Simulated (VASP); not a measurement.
# ZnAg (Cm) in VASP: notebook

The runs below take ZnAg through single point, with PBEsol, LDA, BLYP.

Everything below comes from runs of VASP 6.6.1. Logs are shortened: lines on timing, memory, paths and dates and some standing lists are left out, and cuts for length are marked.

**1. The cell of the first run**

Symmetry: Cm, No. 8, monoclinic system. Conventional cell: a = 4.975 Å, b = 2.873 Å, c = 4.418 Å, α = 90.00°, β = 90.38°, γ = 90.00°. Within 3.6 Å of Zn (site symmetry m) lie 6 Ag at 2.75 to 2.77 Å and 6 Zn at 2.87 Å. Within 3.6 Å of Ag (site symmetry m) lie 6 Zn at 2.75 to 2.77 Å and 6 Ag at 2.87 Å.

**2. Single point, PBEsol**

INCAR

```
  PREC = Accurate
  ENCUT = 500
  EDIFF = 1E-6
  ISMEAR = -1
  SIGMA = 0.1
  LREAL = False
  LASPH = True
  NELM = 120
  ALGO = Normal
  ISIF = 2
  LWAVE = False
  LCHARG = False
  GGA = PS
  NBANDS = 18
  GGA_COMPAT = False
```

KPOINTS

```
Automatic mesh
0
Gamma
  11 11 6
```

POSCAR

```
ZnAg
1.0
    2.4873260000     -1.4363370000      0.0000000000
    2.4873260000      1.4363370000      0.0000000000
   -0.0290380000      0.0000000000      4.4175520000
Zn Ag
1 1
Direct
    0.3333333333      0.3333333333      0.2499990000
    0.6666666667      0.6666666667      0.7500020000
```

Potentials or basis: VASP PAW PBE potentials, release 64 (Zn, Ag).

Started as:

```console
$ cat potpaw_PBE.64/Zn/POTCAR potpaw_PBE.64/Ag/POTCAR > POTCAR
$ mpirun -np 1 vasp_std > vasp.out
```

OUTCAR:

```text
PREC = Accurate
   ENCUT = 500
   EDIFF = 1E-6
   ISMEAR = -1
   LREAL = False
   LASPH = True
   NELM = 120
   ISIF = 2
   GGA = PS

 ion  position               nearest neighbor table
   1  0.333  0.333  0.250-   2 2.75   2 2.76   2 2.76   2 2.77   2 2.77   2 2.77
   2  0.667  0.667  0.750-   1 2.75   1 2.76   1 2.76   1 2.77   1 2.77   1 2.77

  LATTYP: Found a base centered monoclinic cell.
 ALAT       =     4.9746520000
 B/A-ratio  =     0.5774623029
 C/A-ratio  =     0.8880314517
 COS(beta)  =    -0.0065731819

  Lattice vectors:

 A1 = (   2.4873260000,  -1.4363370000,   0.0000000000)
 A2 = (   2.4873260000,   1.4363370000,   0.0000000000)
 A3 = (  -0.0290380000,   0.0000000000,   4.4175520000)

Analysis of symmetry for initial positions (statically):
=====================================================================
 Subroutine PRICEL returns:
 Original cell was already a primitive cell.

 Routine SETGRP: Setting up the symmetry group for a
 base centered monoclinic supercell.

 Subroutine GETGRP returns: Found  2 space group operations
 (whereof  2 operations were pure point group operations)
 out of a pool of  4 trial point group operations.

The static configuration has the point symmetry C_1h.

Analysis of symmetry for dynamics (positions and initial velocities):
=====================================================================
 Subroutine PRICEL returns:
 Original cell was already a primitive cell.

 Routine SETGRP: Setting up the symmetry group for a
 base centered monoclinic supercell.

 Subroutine GETGRP returns: Found  2 space group operations
 (whereof  2 operations were pure point group operations)
 out of a pool of  4 trial point group operations.

The dynamic configuration has the point symmetry C_1h.

 Subroutine INISYM returns: Found  2 space group operations
 (whereof  2 operations are pure point group operations),
 and found     1 'primitive' translations

----------------------------------------------------------------------------------------

                                     Primitive cell

  volume of cell :      31.5646

  direct lattice vectors                    reciprocal lattice vectors
     2.487326000 -1.436337000  0.000000000     0.201019086 -0.348107721  0.001321364
     2.487326000  1.436337000  0.000000000     0.201019086  0.348107721  0.001321364
    -0.029038000  0.000000000  4.417552000     0.000000000  0.000000000  0.226369718

  length of vectors
[... 79 lines left out ...]
   LASPH  =      T    aspherical Exc in radial PAW
   ENCUT  =  500.0 eV  36.75 Ry    6.06 a.u.   5.24  5.24  8.05*2*pi/ulx,y,z
   NELM   =    120;   NELMIN=  2; NELMDL= -5     # of ELM steps
   EDIFF  = 0.1E-05   stopping-criterion for ELM
   LREAL  =      F    real-space projection
   EDIFFG = 0.1E-04   stopping-criterion for IOM
   NSW    =      0    number of steps for IOM
   IBRION =     -1    ionic relax: 0-MD 1-quasi-New 2-CG
   NFREE  =      0    steps in history (QN), initial steepest desc. (CG)
   ISIF   =      2    stress and relaxation
   ISYM   =      2    0-nonsym 1-usesym 2-fastsym
   POTIM  = 0.5000    time-step for ionic-motion
   TEBEG  =    0.0;   TEEND  =   0.0 temperature during run
   PSTRESS=    0.0 pullay stress
   NELECT =      23.0000    total number of electrons
   NUPDOWN=      -1.0000    fix difference up-down
   EMIN   =  10.00;   EMAX   =-10.00  energy-range for DOS
   EFERMI =   0.00;   METHOD = LEGACY
   ISMEAR =    -1;   SIGMA  =   0.10  broadening in eV -4-tet -1-fermi 0-gaus
   EFERMI_NEDOS =   21; number of points for ismear=-14 and -15
   IALGO  =     38    algorithm
   IMIX   =      4    mixing-type and parameters
     AMIX     =   0.40;   BMIX     =  1.00
     AMIX_MAG =   1.60;   BMIX_MAG =  1.00
  volume/ion in A,a.u.               =      15.78       106.50
  Fermi-wavevector in a.u.,A,eV,Ry     =   1.473162  2.783873 29.527453  2.170207
  Thomas-Fermi vector in A             =   2.588089
   LORBIT       =      0    0 simple, 1 ext, 2 COOP (PROOUT), +10 PAW based schemes
   GGA     = PS    functional components
   LHFCALC =     F    Hartree Fock is set to
   AEXX    =    0.0000 exact exchange contribution
   IVDW    =     0    specifies the selected vdW correction
   LEPSILON=     F    determine dielectric tensor
   LRPA    =     F    only Hartree local field effects (RPA)
 non-spin polarized calculation
  energy-cutoff  :      500.00
  volume of cell :       31.56
 maximum number of plane-waves:       815
 NGX is ok and might be reduce to    24
   NGX = 11   NGY = 11   NGZ = 17

 number of electron      22.9999996 magnetization

 Free energy of the ion-electron system (eV)
  ---------------------------------------------------
  ext. energy  EPLUGINS =         0.00000000
  ---------------------------------------------------
  free energy    TOTEN  =        -5.00852584 eV

  energy without entropy =       -4.98981867  energy(sigma->0) =       -4.99917225

 E-fermi :   6.0694     XC(G=0): -12.2087

 val. band max:        6.0263833257   @ k =  -0.4545  -0.4545   0.1667
 cond. band min:       6.0865739610   @ k =  -0.2727   0.3636   0.1667
 fundamental gap:      0.0601906353
 Fermi energy:         6.0693534011

 k-point     1 :       0.0000    0.0000    0.0000
  band No.  band energies     occupation
      1      -3.3730      2.00000
      2      -1.7591      2.00000
      3      -1.2731      2.00000
      4      -1.2726      2.00000
      5      -1.0071      2.00000
      6      -1.0071      2.00000
[... 481 lines left out ...]
      5      -1.1664      2.00000
      6      -0.4827      2.00000
[... 10 lines left out ...]
     17      20.8867      0.00000
     18      21.0496      0.00000

 [... further k-points ...]

------------------------ aborting loop because EDIFF is reached ----------------------------------------

  FORCE on cell =-STRESS in cart. coord.  units (eV):
  Direction    XX          YY          ZZ          XY          YZ          ZX
  --------------------------------------------------------------------------------------
  -------------------------------------------------------------------------------------
  Total       -0.5764954     -0.5763527     -0.4194989      0.0000000      0.0000000      0.0413524
  in kB      -29.2621169    -29.2548720    -21.2931898      0.0000000      0.0000000      2.0989931
  external PRESSURE =     -26.6033929 kB  Pullay stress =       0.0000000 kB

 VOLUME and BASIS-vectors are now :
 -----------------------------------------------------------------------------
  energy-cutoff  :      500.00
  volume of cell :       31.56
      direct lattice vectors                 reciprocal lattice vectors
     2.487326000 -1.436337000  0.000000000     0.201019086 -0.348107721  0.001321364
     2.487326000  1.436337000  0.000000000     0.201019086  0.348107721  0.001321364
    -0.029038000  0.000000000  4.417552000     0.000000000  0.000000000  0.226369718

 POSITION                                       TOTAL-FORCE (eV/Angst)
 -----------------------------------------------------------------------------------
      1.65096      0.00000      1.10438        -0.000507      0.000000      0.000042
      3.29466      0.00000      3.31317         0.000507      0.000000     -0.000042
 -----------------------------------------------------------------------------------
    total drift:                                0.000003      0.000000      0.000008

  FREE ENERGIE OF THE ION-ELECTRON SYSTEM (eV)
  ---------------------------------------------------
  free  energy   TOTEN  =        -5.0085258403 eV

  energy  without entropy=       -4.9898186697  energy(sigma->0) =       -4.99917225
```

OSZICAR:

```text
N       E                     dE             d eps       ncg     rms          rms(c)
DAV:   1     0.123597920084E+03    0.12360E+03   -0.11391E+04  7432   0.165E+03
DAV:   2    -0.105638513639E+01   -0.12465E+03   -0.11927E+03  7380   0.303E+02
DAV:   3    -0.554875809017E+01   -0.44924E+01   -0.44668E+01  8296   0.655E+01
DAV:   4    -0.557958414713E+01   -0.30826E-01   -0.30817E-01  8242   0.481E+00
DAV:   5    -0.557985818621E+01   -0.27404E-03   -0.27404E-03  7980   0.473E-01    0.679E+00
DAV:   6    -0.504284302421E+01    0.53702E+00   -0.20480E+00  7846   0.182E+01    0.428E+00
DAV:   7    -0.501882976907E+01    0.24013E-01   -0.39192E-02  9256   0.337E+00    0.238E+00
DAV:   8    -0.500874284552E+01    0.10087E-01   -0.12471E-02  7822   0.107E+00    0.192E-01
DAV:   9    -0.500857759958E+01    0.16525E-03   -0.54946E-04  8694   0.363E-01    0.607E-02
DAV:  10    -0.500852493000E+01    0.52670E-04   -0.19957E-04  8532   0.154E-01    0.134E-02
DAV:  11    -0.500852601156E+01   -0.10816E-05   -0.14444E-05  8038   0.501E-02    0.489E-03
DAV:  12    -0.500852584031E+01    0.17125E-06   -0.10731E-06  4362   0.136E-02
   1 F= -.50085258E+01 E0= -.49991723E+01  d E =-.187072E-01
```

stdout:

```text
POSCAR found type information on POSCAR ZnAg
 POSCAR found :  2 types and       2 ions
 scaLAPACK will be used
 -----------------------------------------------------------------------------
|                                                                             |
|                                                                             |
|     You enforced a specific xc type in the INCAR file but a different       |
|     I HOPE YOU KNOW WHAT YOU ARE DOING!                                     |
|                                                                             |
 -----------------------------------------------------------------------------

 LDA part: xc-table for (Slater+PW92), standard interpolation
 POSCAR, INCAR and KPOINTS ok, starting setup
 FFT: planning ... GRIDC
 FFT: planning ... GRID_SOFT
 FFT: planning ... GRID
 WAVECAR not read
 entering main loop
```

It took 2 min on 1 thread of Intel Xeon (Emerald Rapids), shared host; peak memory 0.24 GiB.

What came out:

- Free energy: -5.0085 eV
- Pressure: -2.7 GPa
- Band gap on the k mesh: zero (an odd number of electrons rules out a gap without spin polarisation)

Levels at points of the mesh, in eV from the Fermi level:
```tsv
k point	band 9	band 10	band 11	band 12	band 13	band 14	band 15	band 16
(0.00, 0.00, 0.00)	-5.08	-4.09	-4.09	-1.42	2.10	14.78	14.79	15.23
(0.00, 0.00, 0.50)	-5.00	-5.00	-4.11	-4.11	9.92	11.36	15.01	15.01
```

Caveat: the PAW data sets were made with another functional, which shifts forces and pressure a little.

**3. Single point, LDA**

INCAR

```
PREC = Accurate
ENCUT = 500
EDIFF = 1E-6
ISMEAR = -1
SIGMA = 0.1
LREAL = F
LASPH = T
NELM = 120
ALGO = Normal
ISIF = 2
LWAVE = F
LCHARG = F
GGA = CA
NBANDS = 18
GGA_COMPAT = F
```

KPOINTS

```
regular mesh
0
Gamma
  11 11 6
```

POSCAR is that of step 2.

Potentials or basis: VASP PAW LDA potentials, release 64 (Zn, Ag).

Started as:

```console
$ cat potpaw_LDA.64/Zn/POTCAR potpaw_LDA.64/Ag/POTCAR > POTCAR
$ mpirun -np 1 vasp_std > vasp.out
```

Run time: 1.9 min. Hardware: 1 thread of Intel Xeon (Emerald Rapids), shared host; peak memory 0.23 GiB.

The run converged. Its results:

```
Free energy            : -5.7409 eV
Pressure               : -6.6 GPa
Band gap on the k mesh : zero (an odd number of electrons rules out a gap without spin polarisation)
```

Stress tensor (GPa, compression positive):
```
-6.68  0.00  0.19
 0.00 -6.68  0.00
 0.19  0.00 -6.57
```

Levels at points of the mesh, in eV from the Fermi level:
```csv
k point,band 8,band 9,band 10,band 11,band 12,band 13,band 14,band 15,band 16,band 17
"(0.00, 0.00, 0.00)",-5.10,-5.10,-4.09,-4.09,-1.39,2.07,14.66,14.67,15.29,17.48
"(0.00, 0.00, 0.50)",-5.24,-5.02,-5.02,-4.12,-4.12,9.93,11.33,14.88,14.88,15.58
```

Caveat: the cell stands under tension.

**4. Single point, BLYP**

INCAR

```
SYSTEM = ZnAg
AGGAC = 1.0 ; AGGAX = 1.0
ALDAC = 0.0 ; ALDAX = 1.0
ALGO = Normal ; EDIFF = 1E-6
ENCUT = 500 ; GGA = B5
GGA_COMPAT = .FALSE. ; ISIF = 2
ISMEAR = -1 ; LASPH = .TRUE.
LCHARG = .TRUE. ; LELF = .TRUE.
LREAL = .FALSE. ; LVHAR = .TRUE.
LWAVE = .FALSE. ; NBANDS = 18
NELM = 120 ; PREC = Accurate
SIGMA = 0.1
```

KPOINTS

```
k-points
0
G
  11 11 6
  0 0 0
```

POSCAR is that of step 3.

Potentials or basis: VASP PAW PBE potentials, release 64 (Zn, Ag).

Started as:

```console
$ cat potpaw_PBE.64/Zn/POTCAR potpaw_PBE.64/Ag/POTCAR > POTCAR
$ mpirun -np 1 vasp_std > vasp.out
```

It took 2.4 min on 1 thread of Intel Xeon (Emerald Rapids), shared host; peak memory 0.24 GiB.

Results (log left out):

- Free energy: -2.3986 eV
- Pressure: 11.1 GPa
- Band gap on the k mesh: zero (an odd number of electrons rules out a gap without spin polarisation)

Stress tensor (GPa, compression positive):
```
11.13  0.00  0.19
 0.00 11.13  0.00
 0.19  0.00 11.19
```

Levels at points of the mesh, in eV from the Fermi level:
| k point | band 10 | band 11 | band 12 | band 13 | band 14 | band 15 |
| --- | --- | --- | --- | --- | --- | --- |
| (0.00, 0.00, 0.00) | -4.26 | -4.26 | -1.29 | 2.00 | 14.54 | 14.55 |
| (0.00, 0.00, 0.50) | -5.17 | -4.29 | -4.29 | 9.99 | 11.32 | 14.76 |

Caveat: the cell stands under pressure; the PAW data sets were made with another functional, which shifts forces and pressure a little.

**5. The runs side by side**

| level | potentials or basis | gap on the mesh (eV) | pressure (GPa) |
| --- | --- | --- | --- |
| PBEsol | VASP PAW PBE potentials, release 64 (Zn, Ag) | none | -2.7 |
| LDA | VASP PAW LDA potentials, release 64 (Zn, Ag) | none | -6.6 |
| BLYP | VASP PAW PBE potentials, release 64 (Zn, Ag) | none | 11.1 |

Alike in all rows: task single point; no spin polarisation; cell as given; k mesh 11 × 11 × 6; cutoff (eV) 500; smearing fermi-dirac 0.1 eV.

Caveats: the PAW data sets were made with another functional, which shifts forces and pressure a little (at least some runs); the cell stands under tension (at least some runs); the cell stands under pressure (at least some runs).

Absolute energies hang on the potentials; compare differences alone.

The gap in the log of VASP goes by the Fermi energy; the results here count the filled bands.